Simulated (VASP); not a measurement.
# YS (Fm-3m) in VASP: notebook, part 2 of 2

VASP 6.6.1.

## 4. Single point, PBEsol

This run uses another cell than the first one, of 20.35 Å³/atom.

INCAR

```
PREC = Accurate
ENCUT = 520
EDIFF = 1E-6
ISMEAR = 1
SIGMA = 0.1
LREAL = F
LASPH = T
NELM = 80
ALGO = Normal
ISIF = 2
LWAVE = F
LCHARG = F
GGA = PS
NBANDS = 16
```

KPOINTS

```
regular mesh
0
Gamma
  9 9 9
```

POSCAR

```
YS
1.0
    0.0000000000      2.7300606372      2.7300606372
    2.7300606372      0.0000000000      2.7300606372
    2.7300606372      2.7300606372      0.0000000000
Y S
1 1
Direct
    0.5000000000      0.5000000000      0.5000000000
    0.0000000000      0.0000000000      0.0000000000
```

Potentials or basis: VASP PAW PBE potentials, release 64 (Y_sv, S).

On the command line:

```bash
> cat potpaw_PBE.64/Y_sv/POTCAR potpaw_PBE.64/S/POTCAR > POTCAR
> mpirun -np 1 vasp_std > vasp.out
```

OUTCAR:

```text
PREC = Accurate
   ENCUT = 520
   EDIFF = 1E-6
   ISMEAR = 1
   LREAL = F
   LASPH = T
   NELM = 80
   ISIF = 2
   GGA = PS

 ion  position               nearest neighbor table
   1  0.500  0.500  0.500-   2 2.73   2 2.73   2 2.73   2 2.73   2 2.73   2 2.73
   2  0.000  0.000  0.000-   1 2.73   1 2.73   1 2.73   1 2.73   1 2.73   1 2.73

  LATTYP: Found a face centered cubic cell.
 ALAT       =     5.4601212744

  Lattice vectors:

 A1 = (   0.0000000000,   2.7300606372,   2.7300606372)
 A2 = (   2.7300606372,   0.0000000000,   2.7300606372)
 A3 = (   2.7300606372,   2.7300606372,   0.0000000000)

Analysis of symmetry for initial positions (statically):
=====================================================================
 Subroutine PRICEL returns:
 Original cell was already a primitive cell.

 Routine SETGRP: Setting up the symmetry group for a
 face centered cubic supercell.

 Subroutine GETGRP returns: Found 48 space group operations
 (whereof 48 operations were pure point group operations)
 out of a pool of 48 trial point group operations.

The static configuration has the point symmetry O_h .

Analysis of symmetry for dynamics (positions and initial velocities):
=====================================================================
 Subroutine PRICEL returns:
 Original cell was already a primitive cell.

 Routine SETGRP: Setting up the symmetry group for a
 face centered cubic supercell.

 Subroutine GETGRP returns: Found 48 space group operations
 (whereof 48 operations were pure point group operations)
 out of a pool of 48 trial point group operations.

The dynamic configuration has the point symmetry O_h .

 Subroutine INISYM returns: Found 48 space group operations
 (whereof 48 operations are pure point group operations),
 and found     1 'primitive' translations

----------------------------------------------------------------------------------------

                                     Primitive cell

  volume of cell :      40.6955

  direct lattice vectors                    reciprocal lattice vectors
     0.000000000  2.730060637  2.730060637    -0.183146115  0.183146115  0.183146115
     2.730060637  0.000000000  2.730060637     0.183146115 -0.183146115  0.183146115
     2.730060637  2.730060637  0.000000000     0.183146115  0.183146115 -0.183146115

  length of vectors
     3.860888779  3.860888779  3.860888779     0.317218377  0.317218377  0.317218377

  position of ions in fractional coordinates (direct lattice)
     0.500000000  0.500000000  0.500000000
     0.000000000  0.000000000  0.000000000

  ion indices of the primitive-cell ions
   primitive index   ion index
                 1           1
                 2           2

----------------------------------------------------------------------------------------

 KPOINTS: regular mesh

Automatic generation of k-mesh.
 Grid dimensions read from file:
 generate k-points for:    9    9    9

 Generating k-lattice:

  Cartesian coordinates                     Fractional coordinates (reciprocal lattice)
    -0.020349568  0.020349568  0.020349568     0.111111111  0.000000000  0.000000000
     0.020349568 -0.020349568  0.020349568     0.000000000  0.111111111  0.000000000
     0.020349568  0.020349568 -0.020349568     0.000000000  0.000000000  0.111111111

  Length of vectors
     0.035246486  0.035246486  0.035246486

  Shift w.r.t. Gamma in fractional coordinates (k-lattice)
     0.000000000  0.000000000  0.000000000

 Subroutine IBZKPT returns following result:
 ===========================================

 Found     35 irreducible k-points:

 Following reciprocal coordinates:
            Coordinates               Weight
  0.000000  0.000000  0.000000      1.000000
  0.111111  0.000000  0.000000      8.000000
  0.222222  0.000000  0.000000      8.000000
  0.333333  0.000000  0.000000      8.000000
  0.444444  0.000000  0.000000      8.000000
  0.111111  0.111111  0.000000      6.000000
[... 16 lines left out ...]
 -0.333333  0.333333  0.000000     12.000000
  0.444444  0.444444  0.000000      6.000000
 [... further k-points ...]
   k-points           NKPTS =     35   k-points in BZ     NKDIM =     35   number of bands    NBANDS=     16
   number of dos      NEDOS =    301   number of ions     NIONS =      2
   total plane-waves  NPLWV =  27000
   dimension x,y,z NGX =    30 NGY =   30 NGZ =   30
   dimension x,y,z NGXF=    60 NGYF=   60 NGZF=   60
   ions per type =               1   1
   NGX,Y,Z   is equivalent  to a cutoff of  12.92, 12.92, 12.92 a.u.
   NGXF,Y,Z  is equivalent  to a cutoff of  25.84, 25.84, 25.84 a.u.
 SYSTEM =  unknown system
   PREC   = accura    normal or accurate (medium, high low for compatibility)
   ISTART =      0    job   : 0-new  1-cont  2-samecut
   ICHARG =      2    charge: 1-file 2-atom 10-const
   ISPIN  =      1    spin polarized calculation?
   LNONCOLLINEAR =      F non collinear calculations
   LSORBIT =      F    spin-orbit coupling
   LASPH  =      T    aspherical Exc in radial PAW
   ENCUT  =  520.0 eV  38.22 Ry    6.18 a.u.   7.18  7.18  7.18*2*pi/ulx,y,z
   NELM   =     80;   NELMIN=  2; NELMDL= -5     # of ELM steps
   EDIFF  = 0.1E-05   stopping-criterion for ELM
   LREAL  =      F    real-space projection
   EDIFFG = 0.1E-04   stopping-criterion for IOM
   NSW    =      0    number of steps for IOM
   IBRION =     -1    ionic relax: 0-MD 1-quasi-New 2-CG
   NFREE  =      0    steps in history (QN), initial steepest desc. (CG)
   ISIF   =      2    stress and relaxation
   ISYM   =      2    0-nonsym 1-usesym 2-fastsym
   POTIM  = 0.5000    time-step for ionic-motion
   TEBEG  =    0.0;   TEEND  =   0.0 temperature during run
   PSTRESS=    0.0 pullay stress
   NELECT =      17.0000    total number of electrons
   NUPDOWN=      -1.0000    fix difference up-down
   EMIN   =  10.00;   EMAX   =-10.00  energy-range for DOS
   EFERMI =   0.00;   METHOD = LEGACY
   ISMEAR =     1;   SIGMA  =   0.10  broadening in eV -4-tet -1-fermi 0-gaus
   EFERMI_NEDOS =   21; number of points for ismear=-14 and -15
   IALGO  =     38    algorithm
   IMIX   =      4    mixing-type and parameters
     AMIX     =   0.40;   BMIX     =  1.00
     AMIX_MAG =   1.60;   BMIX_MAG =  1.00
  volume/ion in A,a.u.               =      20.35       137.31
  Fermi-wavevector in a.u.,A,eV,Ry     =   1.223795  2.312638 20.377111  1.497675
  Thomas-Fermi vector in A             =   2.358893
   LORBIT       =      0    0 simple, 1 ext, 2 COOP (PROOUT), +10 PAW based schemes
   GGA     = PS    functional components
   LHFCALC =     F    Hartree Fock is set to
   AEXX    =    0.0000 exact exchange contribution
   IVDW    =     0    specifies the selected vdW correction
   LEPSILON=     F    determine dielectric tensor
   LRPA    =     F    only Hartree local field effects (RPA)
 non-spin polarized calculation
 Methfessel and Paxton  Order N= 1 SIGMA  =   0.10
  energy-cutoff  :      520.00
  volume of cell :       40.70
 maximum number of plane-waves:      1113
 NGX is ok and might be reduce to    30
   NGX = 15   NGY = 15   NGZ = 15

 number of electron      17.0000000 magnetization

 Free energy of the ion-electron system (eV)
  ---------------------------------------------------
  ext. energy  EPLUGINS =         0.00000000
  ---------------------------------------------------
  free energy    TOTEN  =       -15.48026795 eV

  energy without entropy =      -15.47875292  energy(sigma->0) =      -15.47976294

 E-fermi :   6.8414     XC(G=0): -10.7538

 val. band max:        6.8327486949   @ k =   0.4444   0.2222   0.1111
 cond. band min:       6.8954101594   @ k =   0.1111   0.0000   0.0000
 fundamental gap:      0.0626614645
 Fermi energy:         6.8414279786

 k-point     1 :       0.0000    0.0000    0.0000
  band No.  band energies     occupation
      1     -36.3585      2.00000
      2     -16.3176      2.00000
      3     -16.3176      2.00000
      4     -16.3176      2.00000
      5      -8.2913      2.00000
      6       3.4667      2.00000
[... 8 lines left out ...]
     15      13.6337      0.00000
     16      19.6258      0.00000
[... 419 lines left out ...]
 k-point    24 :       0.4444    0.4444    0.0000
  band No.  band energies     occupation
      1     -36.3174      2.00000
      2     -16.6549      2.00000
      3     -16.4487      2.00000
      4     -16.4487      2.00000
      5      -7.6259      2.00000
      6       1.2297      2.00000
[... 8 lines left out ...]
     15      14.5622      0.00000
     16      17.1882      0.00000

 [... further k-points ...]

------------------------ aborting loop because EDIFF is reached ----------------------------------------

  FORCE on cell =-STRESS in cart. coord.  units (eV):
  Direction    XX          YY          ZZ          XY          YZ          ZX
  --------------------------------------------------------------------------------------
  -------------------------------------------------------------------------------------
  Total       -0.0165639     -0.0165639     -0.0165639      0.0000000     -0.0000000      0.0000000
  in kB       -0.6521166     -0.6521166     -0.6521166      0.0000000     -0.0000000      0.0000000
  external PRESSURE =      -0.6521166 kB  Pullay stress =       0.0000000 kB

 VOLUME and BASIS-vectors are now :
 -----------------------------------------------------------------------------
  energy-cutoff  :      520.00
  volume of cell :       40.70
      direct lattice vectors                 reciprocal lattice vectors
     0.000000000  2.730060637  2.730060637    -0.183146115  0.183146115  0.183146115
     2.730060637  0.000000000  2.730060637     0.183146115 -0.183146115  0.183146115
     2.730060637  2.730060637  0.000000000     0.183146115  0.183146115 -0.183146115

 POSITION                                       TOTAL-FORCE (eV/Angst)
 -----------------------------------------------------------------------------------
      2.73006      2.73006      2.73006        -0.000000     -0.000000     -0.000000
      0.00000      0.00000      0.00000         0.000000      0.000000      0.000000
 -----------------------------------------------------------------------------------
    total drift:                                0.000000     -0.000000      0.000000

  FREE ENERGIE OF THE ION-ELECTRON SYSTEM (eV)
  ---------------------------------------------------
  free  energy   TOTEN  =       -15.4802679518 eV

  energy  without entropy=      -15.4787529151  energy(sigma->0) =      -15.47976294
```

OSZICAR:

```text
N       E                     dE             d eps       ncg     rms          rms(c)
DAV:   1     0.571592802597E+02    0.57159E+02   -0.76746E+03  1120   0.951E+02
DAV:   2    -0.124451836181E+02   -0.69604E+02   -0.65758E+02  1504   0.212E+02
DAV:   3    -0.161473710391E+02   -0.37022E+01   -0.36805E+01  1744   0.370E+01
DAV:   4    -0.162305093501E+02   -0.83138E-01   -0.83104E-01  1400   0.529E+00
DAV:   5    -0.162323524373E+02   -0.18431E-02   -0.18431E-02  1552   0.640E-01    0.277E+01
DAV:   6    -0.155453133382E+02    0.68704E+00   -0.91605E-01  1352   0.618E+00    0.201E+01
DAV:   7    -0.154939798586E+02    0.51333E-01   -0.42038E-01  1688   0.415E+00    0.600E+00
DAV:   8    -0.154812271256E+02    0.12753E-01   -0.89776E-02  1344   0.190E+00    0.519E-01
DAV:   9    -0.154803730485E+02    0.85408E-03   -0.68127E-03  1264   0.550E-01    0.211E-01
DAV:  10    -0.154802702440E+02    0.10280E-03   -0.35950E-04  1424   0.161E-01    0.145E-01
DAV:  11    -0.154802746721E+02   -0.44281E-05   -0.14025E-04  1472   0.830E-02    0.105E-01
DAV:  12    -0.154802679202E+02    0.67519E-05   -0.26464E-05  1344   0.383E-02    0.332E-02
DAV:  13    -0.154802679518E+02   -0.31538E-07   -0.15574E-06  1008   0.955E-03
   1 F= -.15480268E+02 E0= -.15479763E+02  d E =-.151504E-02
```

Wall time 27 s (1 thread of AMD EPYC 7R43 (Zen 3), shared host); peak memory 0.16 GiB.

Results:

| Property | Result |
| --- | --- |
| Free energy | -15.4803 eV |
| Pressure | -0.1 GPa |
| Band gap on the k mesh | zero (an odd number of electrons rules out a gap without spin polarisation) |

Levels at points of the mesh, in eV from the Fermi level:
| k point | band 7 | band 8 | band 9 | band 10 | band 11 | band 12 |
| --- | --- | --- | --- | --- | --- | --- |
| (0.00, 0.00, 0.00) | -3.37 | -3.37 | -0.20 | -0.20 | -0.20 | 0.66 |

Caveat: the PAW data sets were made with another functional, which shifts forces and pressure a little.

## 5. Summary

```csv
level,potentials or basis,cell,gap on the mesh (eV),pressure (GPa)
PBEsol+D3(BJ),"VASP PAW PBE potentials, release 64 (Y_sv, S)","a = 3.819 Å, angles 60.0°, 2 atoms",none,0.0
LDA,"VASP PAW LDA potentials, release 64 (Y_sv, S)","a = 3.830 Å, angles 60.0°, 2 atoms",none,0.1
PBEsol,"VASP PAW PBE potentials, release 64 (Y_sv, S)","a = 3.861 Å, angles 60.0°, 2 atoms",none,-0.1
```

Alike in all rows: task single point; no spin polarisation; k mesh 9 × 9 × 9; cutoff (eV) 520; smearing methfessel-paxton 0.1 eV.

Caveats: the PAW data sets were made with another functional, which shifts forces and pressure a little (at least some runs).

Total energies depend on the potentials used, so only differences within one code and one set of settings carry meaning.
